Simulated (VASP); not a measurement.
# Band-edge properties of CaC2, part 7 of 11

Wanted: where the band edges of CaC2 lie, how heavy the carriers are and how strain moves the gap. The start is a computed cell from the Materials Project.

VASP 6.6.1, plane waves and PAW; the level of theory is named at each step.

So far, least gap on mesh and path (eV): step 3 (bands on a dense mesh, PBEsol) 1.14; step 5 (bands with spin-orbit coupling, PBEsol, spin-orbit coupling) 1.17; step 8 (bands on the mesh of the strain series, PBEsol) 1.14; step 10 (bands of the strained cell, strain hydrostatic -0.5 %, PBEsol) 1.09.

### Step 12. Bands of the strained cell, strain hydrostatic 0.5 %

Level of this step: PBEsol; plane waves and PAW (Ca_sv, C) (VASP).

File INCAR:

```
SYSTEM = CaC2
PREC = Accurate
ENCUT = 520
EDIFF = 1E-06
NELM = 100
ISMEAR = 0
SIGMA = 0.02
LREAL = .FALSE.
ALGO = Normal
GGA = PS
NBANDS = 22
LORBIT = 11
LWAVE = .FALSE.
LCHARG = .FALSE.
KPAR = 4
ISIF = 2
```

File POSCAR:

```
CaC2
1.0
   -1.9439704950      1.9439704950      3.2181215550
    1.9439704950     -1.9439704950      3.2181215550
    1.9439704950      1.9439704950     -3.2181215550
Ca C
1 2
Direct
    0.0000000000      0.0000000000      0.0000000000
    0.5982251345      0.5982251345      0.0000000000
    0.4017748655      0.4017748655      0.0000000000
```

File KPOINTS:

```
Automatic mesh
0
Gamma
10 10 10
0 0 0
```

File KPOINTS_OPT:

```
Line mode
16
Line-mode
Reciprocal
  0.00000000   0.00000000   0.00000000 GAMMA
  0.00000000   0.00000000   0.50000000 X

  0.00000000   0.00000000   0.50000000 X
 -0.18245025   0.18245025   0.50000000 Y

 -0.18245025   0.18245025   0.50000000 Y
 -0.34122512   0.34122512   0.34122512 S

 -0.34122512   0.34122512   0.34122512 S
  0.00000000   0.00000000   0.00000000 GAMMA

  0.00000000   0.00000000   0.00000000 GAMMA
  0.50000000   0.50000000  -0.50000000 Z

  0.50000000   0.50000000  -0.50000000 Z
  0.34122512   0.65877488  -0.34122512 S1

  0.34122512   0.65877488  -0.34122512 S1
  0.00000000   0.50000000   0.00000000 N

  0.00000000   0.50000000   0.00000000 N
  0.25000000   0.25000000   0.25000000 P

  0.25000000   0.25000000   0.25000000 P
  0.50000000   0.50000000  -0.18245025 Y1

  0.50000000   0.50000000  -0.18245025 Y1
  0.50000000   0.50000000  -0.50000000 Z

  0.00000000   0.00000000   0.50000000 X
  0.25000000   0.25000000   0.25000000 P
```

The projector-augmented-wave data sets are Ca_sv and C (PBE family, release 64).

Command:

```console
> mpirun -np 4 vasp_std
```

The program printed:

```text
[... set-up lines as in an earlier step ...]
 entering main loop
       N       E                     dE             d eps       ncg     rms          rms(c)
DAV:   1     0.114800673899E+03    0.11480E+03   -0.84162E+03  4488   0.773E+02
DAV:   2    -0.176584377863E+02   -0.13246E+03   -0.12464E+03  5248   0.216E+02
DAV:   3    -0.233715168232E+02   -0.57131E+01   -0.56568E+01  5556   0.431E+01
DAV:   4    -0.235725633851E+02   -0.20105E+00   -0.20088E+00  6336   0.688E+00
[...]
DAV:  11    -0.211496577921E+02   -0.11812E-03   -0.32538E-04  5040   0.979E-02    0.356E-02
DAV:  12    -0.211496273475E+02    0.30445E-04   -0.59082E-05  4992   0.406E-02    0.736E-03
DAV:  13    -0.211496278945E+02   -0.54705E-06   -0.43680E-06  5148   0.115E-02
   1 F= -.21149628E+02 E0= -.21149628E+02  d E =-.232611E-13
 Start KPOINTS_OPT (optional k-point list driver)
k-point batch [1-102\176]
       N       E                     dE             ncg
DAV:   1    -0.828488619414E+04   -0.55789E+05     4488
DAV:   2    -0.213903895288E+05   -0.13106E+05     5212
DAV:   3    -0.219217349463E+05   -0.53135E+03     5576
DAV:   4    -0.219402839990E+05   -0.18549E+02     6410
DAV:   5    -0.219403569387E+05   -0.72940E-01     5534
DAV:   6    -0.219403578473E+05   -0.90860E-03     6300
DAV:   7    -0.219403578603E+05   -0.12971E-04     4842
DAV:   8    -0.219403578607E+05   -0.47706E-06     3540
k-point batch [103-176\176]
       N       E                     dE             ncg
DAV:   1     0.996282918459E+04   -0.51805E+05     3256
DAV:   2     0.572063282584E+03   -0.93908E+04     3818
DAV:   3     0.188058207832E+03   -0.38401E+03     3994
DAV:   4     0.174565602213E+03   -0.13493E+02     4498
DAV:   5     0.174520143563E+03   -0.45459E-01     3932
DAV:   6     0.174519436276E+03   -0.70729E-03     4444
DAV:   7     0.174519427402E+03   -0.88734E-05     3440
DAV:   8     0.174519427129E+03   -0.27339E-06     2482
```

Wall time 62 s (4 MPI ranks of AMD EPYC 7R43, shared host); peak memory 1 GiB.

Parts of OUTCAR (step 12):

```text
  Total       -0.6707929     -0.6707929     -1.0906252      0.0000000      0.0000000      0.0000000
  in kB      -22.0931319    -22.0931319    -35.9206628      0.0000000      0.0000000      0.0000000
  external PRESSURE =     -26.7023088 kB  Pullay stress =       0.0000000 kB

 POSITION                                       TOTAL-FORCE (eV/Angst)
 -----------------------------------------------------------------------------------
      0.00000      0.00000      0.00000         0.000000      0.000000     -0.000000
      0.00000      0.00000      3.85032        -0.000000     -0.000000      0.000071
      0.00000      0.00000      2.58592        -0.000000     -0.000000     -0.000071
 -----------------------------------------------------------------------------------
    total drift:                               -0.000000     -0.000000     -0.000000

  FREE ENERGIE OF THE ION-ELECTRON SYSTEM (eV)
  ---------------------------------------------------
  free  energy   TOTEN  =       -21.1496278945 eV

  energy  without entropy=      -21.1496278945  energy(sigma->0) =      -21.14962789

[... 2 parts as in an earlier step ...]

[... 1 further part left out ...]
[key lines of the parts left out:]
E-fermi :   1.4215
```

The electronic bands at the labelled points (eV, zero at the valence-band top; v1 is the highest filled band, c1 the lowest empty one):

```tsv
point	v4	v3	v2	v1	c1	c2	c3	c4
Γ	-2.68	-2.28	-0.97	-0.97	3.13	3.13	4.28	5.08
0.47 of the way	-2.96	-2.74	-1.34	-1.27	2.09	5.02	5.72	5.84
X	-3.08	-2.73	-1.58	-1.05	1.19	5.71	6.40	7.15
0.47 of the way	-3.26	-2.68	-1.80	-0.90	1.59	5.76	6.56	6.90
Y	-3.71	-2.50	-2.14	-0.63	2.78	5.95	6.05	6.60
0.53 of the way	-4.03	-2.62	-1.95	-0.45	4.23	5.17	6.32	6.74
S	-4.12	-2.73	-1.80	-0.40	4.85	5.35	6.05	6.76
0.47 of the way	-3.09	-3.06	-1.59	-1.12	3.48	4.07	5.87	6.79
Γ	-2.68	-2.28	-0.97	-0.97	3.13	3.13	4.28	5.08
0.47 of the way	-4.17	-1.33	-1.33	-0.45	3.71	4.52	4.52	5.59
Z	-4.54	-1.60	-1.60	0.00	3.16	5.73	6.23	6.61
0.47 of the way	-4.45	-1.97	-1.67	-0.10	3.61	6.22	6.50	6.57
S1	-4.12	-2.73	-1.80	-0.40	4.85	5.35	6.05	6.76
0.47 of the way	-4.12	-2.69	-1.81	-0.62	4.85	5.65	5.72	6.44
N	-4.28	-2.36	-1.81	-0.83	4.75	5.79	6.01	6.23
0.47 of the way	-3.98	-2.29	-2.07	-0.61	3.87	4.06	6.57	7.09
P	-3.51	-2.32	-2.32	-0.40	3.21	3.21	6.65	7.14
0.47 of the way	-3.50	-2.56	-1.94	-0.67	2.22	4.78	6.63	6.93
Y1	-3.71	-2.50	-2.14	-0.63	2.78	5.95	6.05	6.60
0.47 of the way	-4.30	-2.07	-2.02	-0.23	4.26	5.30	6.23	6.35
Z	-4.54	-1.60	-1.60	0.00	3.16	5.73	6.23	6.61
jump to X	-3.08	-2.73	-1.58	-1.05	1.19	5.71	6.40	7.15
0.53 of the way	-3.34	-2.61	-1.90	-0.67	1.89	4.72	6.50	7.15
P	-3.51	-2.32	-2.32	-0.40	3.21	3.21	6.65	7.14
```

Of the projections kept (Ca, C), the largest for each band there; the rest of the weight can lie on other orbitals:

```tsv
point	v4	v3	v2	v1	c1	c2	c3	c4
Γ	C 0.88	C 0.99	C 0.98	C 0.98	Ca 0.57	Ca 0.57	Ca 1.00	Ca 0.86
X	C 0.96	C 0.89	C 0.94	C 0.88	Ca 0.56	Ca 0.67	Ca 0.95	Ca 1.00
Y	C 0.92	C 0.90	C 0.89	C 0.88	C 0.55	Ca 0.68	Ca 0.91	Ca 0.95
S	C 0.91	C 0.88	C 0.90	C 0.87	Ca 0.90	C 0.78	Ca 0.61	Ca 0.86
Γ	C 0.88	C 0.99	C 0.98	C 0.98	Ca 0.57	Ca 0.57	Ca 1.00	Ca 0.86
Z	C 0.90	C 0.96	C 0.96	C 0.88	Ca 1.00	Ca 0.75	Ca 1.00	Ca 0.75
```

Between step 8 and this run (strain hydrostatic 0.5 %) the value for the least gap on mesh and path moves from 1.14 eV to 1.19 eV.

### Step 13. Strained cell, atoms relaxed, strain along x -0.5 %

INCAR: that of step 12 with these lines changed.

```diff
@@ -10,3 +10,3 @@
 GGA = PS
-NBANDS = 22
+NBANDS = 15
 LORBIT = 11
@@ -15,2 +15,5 @@
 KPAR = 4
+IBRION = 2
+NSW = 30
 ISIF = 2
+EDIFFG = -0.003
```

File POSCAR:

```
CaC2
1.0
   -1.9246275050      1.9342990000      3.2021110000
    1.9246275050     -1.9342990000      3.2021110000
    1.9246275050      1.9342990000     -3.2021110000
Ca C
1 2
Direct
    0.0000000000      0.0000000000      0.0000000000
    0.5986632771      0.5986632771      0.0000000000
    0.4013367229      0.4013367229      0.0000000000
```

KPOINTS is that of step 12.

Command:

```console
> mpirun -np 4 vasp_std
```

The program printed:

```text
[... set-up lines as in an earlier step ...]
 entering main loop
       N       E                     dE             d eps       ncg     rms          rms(c)
DAV:   1     0.117329317609E+03    0.11733E+03   -0.89523E+03  5130   0.114E+03
DAV:   2    -0.172625479305E+02   -0.13459E+03   -0.12965E+03  6385   0.279E+02
DAV:   3    -0.232909626257E+02   -0.60284E+01   -0.60036E+01  6960   0.587E+01
DAV:   4    -0.235645050930E+02   -0.27354E+00   -0.27345E+00  8400   0.104E+01
[...]
DAV:  12    -0.211615703859E+02    0.56702E-04   -0.23665E-04  6488   0.107E-01    0.739E-03
DAV:  13    -0.211615723097E+02   -0.19239E-05   -0.18497E-05  7348   0.304E-02    0.469E-03
DAV:  14    -0.211615720688E+02    0.24098E-06   -0.50826E-07  4251   0.644E-03
   1 F= -.21161572E+02 E0= -.21161572E+02  d E =-.211616E+02
[...]
2 F= -.21161512E+02 E0= -.21161512E+02  d E =0.604979E-04
[...]
3 F= -.21161573E+02 E0= -.21161573E+02  d E =-.829807E-06
[...]
4 F= -.21161573E+02 E0= -.21161573E+02  d E =-.785756E-06
[...]
reached required accuracy - stopping structural energy minimisation
```

The job ended after 65 s (4 MPI ranks; peak memory 0.94 GiB; 4.2 min of CPU time).

From OUTCAR (step 13):

```text
  Total       -0.3333618     -0.4394675     -0.7003933     -0.0000000      0.0000000      0.0000000
  in kB      -11.2010771    -14.7662654    -23.5334676     -0.0000000      0.0000000      0.0000000
  external PRESSURE =     -16.5002700 kB  Pullay stress =       0.0000000 kB

 POSITION                                       TOTAL-FORCE (eV/Angst)
 -----------------------------------------------------------------------------------
      0.00000      0.00000      0.00000         0.000000      0.000000      0.000000
      0.00000      0.00000      3.83389         0.000000      0.000000     -0.000696
      0.00000      0.00000      2.57033        -0.000000     -0.000000      0.000696
 -----------------------------------------------------------------------------------
    total drift:                               -0.000000     -0.000000      0.000000

  FREE ENERGIE OF THE ION-ELECTRON SYSTEM (eV)
  ---------------------------------------------------
  free  energy   TOTEN  =       -21.1615728545 eV

  energy  without entropy=      -21.1615728545  energy(sigma->0) =      -21.16157285

[... 1 part as in an earlier step ...]

[... 3 further parts left out ...]
[key lines of the parts left out:]
E-fermi :   1.6621
```

The run keeps the 8 symmetry operations of its start, so it cannot find a distortion of lower symmetry.

Hardly anything moved in the relaxation; the energy changed by under 0.2 meV an atom.

### Step 14. Bands of the strained cell, strain along x -0.5 %

INCAR: that of step 13 with these lines changed.

```diff
@@ -10,3 +10,3 @@
 GGA = PS
-NBANDS = 15
+NBANDS = 22
 LORBIT = 11
@@ -15,5 +15,2 @@
 KPAR = 4
-IBRION = 2
-NSW = 30
 ISIF = 2
-EDIFFG = -0.003
```

File POSCAR:

```
CaC2
1.0
   -1.9246275050      1.9342990000      3.2021110000
    1.9246275050     -1.9342990000      3.2021110000
    1.9246275050      1.9342990000     -3.2021110000
Ca C
1 2
Direct
    0.0000000000      0.0000000000      0.0000000000
    0.5986506603      0.5986506603      0.0000000000
    0.4013493397      0.4013493397      0.0000000000
```

KPOINTS is that of step 13.

File KPOINTS_OPT:

```
Line mode
16
Line-mode
Reciprocal
  0.00000000   0.00000000   0.00000000 GAMMA
 -0.34031515   0.34031515   0.34031515 X

 -0.34031515   0.34031515   0.34031515 X
 -0.18154028   0.18154028   0.49909003 L

 -0.18154028   0.18154028   0.49909003 L
  0.00000000   0.00000000   0.50000000 T

  0.00000000   0.00000000   0.50000000 T
  0.25000000   0.25000000   0.25000000 W

  0.25000000   0.25000000   0.25000000 W
  0.00000000   0.50000000   0.00000000 R

  0.00000000   0.50000000   0.00000000 R
  0.34031515   0.65968485  -0.34031515 X1

  0.34031515   0.65968485  -0.34031515 X1
  0.50000000   0.50000000  -0.50000000 Z

  0.50000000   0.50000000  -0.50000000 Z
  0.00000000   0.00000000   0.00000000 GAMMA

  0.00000000   0.00000000   0.00000000 GAMMA
  0.34122512  -0.34122512   0.34122512 Y

  0.34122512  -0.34122512   0.34122512 Y
  0.50000000   0.00000000   0.00000000 S

  0.50000000   0.00000000   0.00000000 S
  0.25000000   0.25000000   0.25000000 W

  0.18154028  -0.18154028   0.50090997 L1
  0.34122512  -0.34122512   0.34122512 Y

  0.65877488   0.34122512  -0.34122512 Y1
  0.50000000   0.50000000  -0.50000000 Z
```

Command:

```console
> mpirun -np 4 vasp_std
```

The program printed:

```text
[... set-up lines as in an earlier step ...]
 entering main loop
       N       E                     dE             d eps       ncg     rms          rms(c)
DAV:   1     0.116267040183E+03    0.11627E+03   -0.84316E+03  7532   0.773E+02
DAV:   2    -0.176891494947E+02   -0.13396E+03   -0.12646E+03  8740   0.218E+02
DAV:   3    -0.233780178019E+02   -0.56889E+01   -0.56329E+01  9338   0.429E+01
DAV:   4    -0.235669427709E+02   -0.18892E+00   -0.18873E+00 10600   0.669E+00
[...]
DAV:  11    -0.211616056884E+02   -0.11435E-03   -0.32563E-04  8454   0.980E-02    0.365E-02
DAV:  12    -0.211615731455E+02    0.32543E-04   -0.62739E-05  8490   0.421E-02    0.750E-03
DAV:  13    -0.211615736916E+02   -0.54613E-06   -0.46068E-06  8586   0.118E-02
   1 F= -.21161574E+02 E0= -.21161574E+02  d E =-.215911E-11
 Start KPOINTS_OPT (optional k-point list driver)
k-point batch [1-171\208]
       N       E                     dE             ncg
DAV:   1    -0.132423837639E+05   -0.10263E+06     7524
DAV:   2    -0.355247796031E+05   -0.22282E+05     8744
DAV:   3    -0.364323556021E+05   -0.90758E+03     9410
DAV:   4    -0.364641637357E+05   -0.31808E+02    10482
DAV:   5    -0.364642928508E+05   -0.12912E+00     9390
DAV:   6    -0.364642945852E+05   -0.17343E-02    10378
DAV:   7    -0.364642946059E+05   -0.20754E-04     8166
DAV:   8    -0.364642946066E+05   -0.70514E-06     5828
k-point batch [172-208\208]
       N       E                     dE             ncg
DAV:   1     0.699628009028E+05   -0.26091E+05     1628
DAV:   2     0.652001805607E+05   -0.47626E+04     1910
DAV:   3     0.650107317979E+05   -0.18945E+03     2016
DAV:   4     0.650038071780E+05   -0.69246E+01     2348
DAV:   5     0.650037823349E+05   -0.24843E-01     2052
DAV:   6     0.650037820397E+05   -0.29515E-03     2300
DAV:   7     0.650037820365E+05   -0.31864E-05     1738
DAV:   8     0.650037820364E+05   -0.10421E-06     1308
```

Elapsed: 73 s, on 4 MPI ranks; peak memory 1.4 GiB; 4.8 min of CPU time.

OUTCAR, selected parts (step 14):

```text
  Total       -0.3234689     -0.4295844     -0.6994100      0.0000000      0.0000000      0.0000000
  in kB      -10.8686720    -14.4341898    -23.5004274      0.0000000      0.0000000      0.0000000
  external PRESSURE =     -16.2677630 kB  Pullay stress =       0.0000000 kB

 POSITION                                       TOTAL-FORCE (eV/Angst)
 -----------------------------------------------------------------------------------
      0.00000      0.00000      0.00000         0.000000      0.000000      0.000000
      0.00000      0.00000      3.83389         0.000000     -0.000000     -0.003444
      0.00000      0.00000      2.57033        -0.000000     -0.000000      0.003444
 -----------------------------------------------------------------------------------
    total drift:                                0.000000      0.000000      0.000000

  FREE ENERGIE OF THE ION-ELECTRON SYSTEM (eV)
  ---------------------------------------------------
  free  energy   TOTEN  =       -21.1615736916 eV

  energy  without entropy=      -21.1615736916  energy(sigma->0) =      -21.16157369

[... 1 part as in an earlier step ...]

[... 2 further parts left out ...]
[key lines of the parts left out:]
E-fermi :   1.5326
```

Within 0.02 Å the cell has space group I4/mmm; at a tight tolerance a small distortion makes it Immm.

The electronic bands at the labelled points (eV, zero at the valence-band top; v1 is the highest filled band, c1 the lowest empty one):

```tsv
point	v4	v3	v2	v1	c1	c2	c3	c4
Γ	-2.74	-2.27	-0.99	-0.97	3.07	3.12	4.28	5.15
0.47 of the way	-3.07	-2.90	-1.55	-1.21	3.33	3.81	5.64	6.63
X	-4.16	-2.78	-1.85	-0.42	4.91	5.35	6.07	6.82
0.53 of the way	-4.03	-2.65	-2.04	-0.48	4.01	5.32	6.28	6.80
L	-3.74	-2.54	-2.18	-0.65	2.74	5.96	6.12	6.70
0.47 of the way	-3.33	-2.71	-1.88	-0.89	1.64	5.79	6.68	6.91
T	-3.09	-2.77	-1.61	-1.08	1.12	5.71	6.49	7.25
0.47 of the way	-3.32	-2.68	-1.87	-0.75	1.68	4.91	6.57	7.25
W	-3.54	-2.36	-2.36	-0.40	3.18	3.18	6.75	7.22
0.47 of the way	-3.95	-2.32	-2.17	-0.58	3.70	3.84	6.76	7.09
R	-4.34	-2.40	-1.87	-0.85	4.74	5.77	6.07	6.33
0.47 of the way	-4.20	-2.69	-1.87	-0.67	4.81	5.71	5.84	6.42
X1	-4.16	-2.78	-1.85	-0.42	4.91	5.35	6.07	6.82
0.47 of the way	-4.47	-2.09	-1.73	-0.13	3.74	6.50	6.51	6.66
Z	-4.59	-1.64	-1.61	0.00	3.14	5.84	6.30	6.63
0.47 of the way	-4.34	-1.42	-1.39	-0.27	3.58	4.85	4.88	5.78
Γ	-2.74	-2.27	-0.99	-0.97	3.07	3.12	4.28	5.15
0.47 of the way	-3.07	-2.92	-1.52	-1.21	3.33	3.86	5.62	6.63
Y	-4.17	-2.79	-1.82	-0.42	4.87	5.39	6.09	6.81
0.47 of the way	-4.18	-2.74	-1.84	-0.64	4.87	5.69	5.74	6.50
S	-4.35	-2.40	-1.84	-0.86	4.75	5.80	6.08	6.27
0.47 of the way	-4.04	-2.32	-2.11	-0.63	3.85	4.05	6.63	7.19
W	-3.54	-2.36	-2.36	-0.40	3.18	3.18	6.75	7.22
jump to L1	-3.74	-2.54	-2.18	-0.65	2.74	5.96	6.12	6.70
0.47 of the way	-4.04	-2.65	-2.02	-0.48	4.03	5.30	6.28	6.78
Y	-4.17	-2.79	-1.82	-0.42	4.87	5.39	6.09	6.81
```

Of the projections kept (Ca, C), the largest for each band there; the rest of the weight can lie on other orbitals:

```tsv
point	v4	v3	v2	v1	c1	c2	c3	c4
Γ	C 0.88	C 0.99	C 0.98	C 0.98	Ca 0.56	Ca 0.56	Ca 1.00	Ca 0.86
X	C 0.90	C 0.88	C 0.89	C 0.87	Ca 0.90	C 0.80	Ca 0.58	Ca 0.87
L	C 0.92	C 0.89	C 0.89	C 0.87	C 0.56	Ca 0.67	Ca 0.90	Ca 0.95
T	C 0.96	C 0.89	C 0.94	C 0.88	Ca 0.56	Ca 0.66	Ca 0.95	Ca 1.00
W	C 0.93	C 0.89	C 0.89	C 0.94	C 0.51	C 0.52	Ca 0.94	Ca 0.99
R	C 0.89	C 0.87	C 0.87	C 0.93	C 0.97	C 0.98	Ca 0.92	Ca 0.92
```

For the least gap on mesh and path, step 8 gave 1.14 eV; this run, with strain along x -0.5 %, gives 1.12 eV.

### Step 15. Strained cell, atoms relaxed, strain along x 0.5 %

INCAR: that of step 14 with these lines changed.

```diff
@@ -10,3 +10,3 @@
 GGA = PS
-NBANDS = 22
+NBANDS = 15
 LORBIT = 11
@@ -15,2 +15,5 @@
 KPAR = 4
+IBRION = 2
+NSW = 30
 ISIF = 2
+EDIFFG = -0.003
```

File POSCAR:

```
CaC2
1.0
   -1.9439704950      1.9342990000      3.2021110000
    1.9439704950     -1.9342990000      3.2021110000
    1.9439704950      1.9342990000     -3.2021110000
Ca C
1 2
Direct
    0.0000000000      0.0000000000      0.0000000000
    0.5986632771      0.5986632771      0.0000000000
    0.4013367229      0.4013367229      0.0000000000
```

KPOINTS is that of step 14.

Command:

```console
> mpirun -np 4 vasp_std
```

The program printed:

```text
[... set-up lines as in an earlier step ...]
 entering main loop
       N       E                     dE             d eps       ncg     rms          rms(c)
DAV:   1     0.116861760790E+03    0.11686E+03   -0.89731E+03  5130   0.114E+03
DAV:   2    -0.173423393628E+02   -0.13420E+03   -0.12923E+03  6327   0.279E+02
DAV:   3    -0.233258162201E+02   -0.59835E+01   -0.59584E+01  7129   0.583E+01
DAV:   4    -0.235743108910E+02   -0.24849E+00   -0.24841E+00  8267   0.101E+01
[...]
DAV:  12    -0.211570113550E+02    0.59461E-04   -0.24766E-04  6446   0.108E-01    0.763E-03
DAV:  13    -0.211570133286E+02   -0.19736E-05   -0.19170E-05  7402   0.309E-02    0.468E-03
DAV:  14    -0.211570131020E+02    0.22659E-06   -0.53292E-07  4337   0.652E-03
   1 F= -.21157013E+02 E0= -.21157013E+02  d E =-.211570E+02
[...]
reached required accuracy - stopping structural energy minimisation
```

Wall time 48 s (4 MPI ranks); peak memory 0.93 GiB; 3 min of CPU time.

Parts of OUTCAR (step 15):

```text
  Total       -0.6143895     -0.5089074     -0.7501232      0.0000000      0.0000000      0.0000000
  in kB      -20.4382971    -16.9293274    -24.9536195      0.0000000      0.0000000      0.0000000
  external PRESSURE =     -20.7737480 kB  Pullay stress =       0.0000000 kB

 POSITION                                       TOTAL-FORCE (eV/Angst)
 -----------------------------------------------------------------------------------
      0.00000      0.00000      0.00000         0.000000     -0.000000      0.000000
      0.00000      0.00000      3.83397        -0.000000     -0.000000      0.000415
      0.00000      0.00000      2.57025         0.000000      0.000000     -0.000415
 -----------------------------------------------------------------------------------
    total drift:                                0.000000      0.000000     -0.000000

  FREE ENERGIE OF THE ION-ELECTRON SYSTEM (eV)
  ---------------------------------------------------
  free  energy   TOTEN  =       -21.1570131020 eV

  energy  without entropy=      -21.1570131020  energy(sigma->0) =      -21.15701310

[... 2 parts as in an earlier step ...]

[... 2 further parts left out ...]
[key lines of the parts left out:]
E-fermi :   1.5645
```

No atom moved by 0.005 Å in the relaxation.

(Continued in part 8 of 11.)

[Lines on the potential files, build, host, timing and source positions are cut from VASP's logs without a mark.]

[Logs are printed without paths, hosts, clocks, repeated set-up lines and the standing remarks that a program may print on its own settings, such as how far it seeks lower states.]

[Hosts, paths, dates, database ids (printed as entryN), source tags and the programs' standing remarks are cut or masked in the printed files.]

[In band tables of VASP the shares of atoms and orbitals are scaled to a sum of 1 inside the atoms' spheres.]
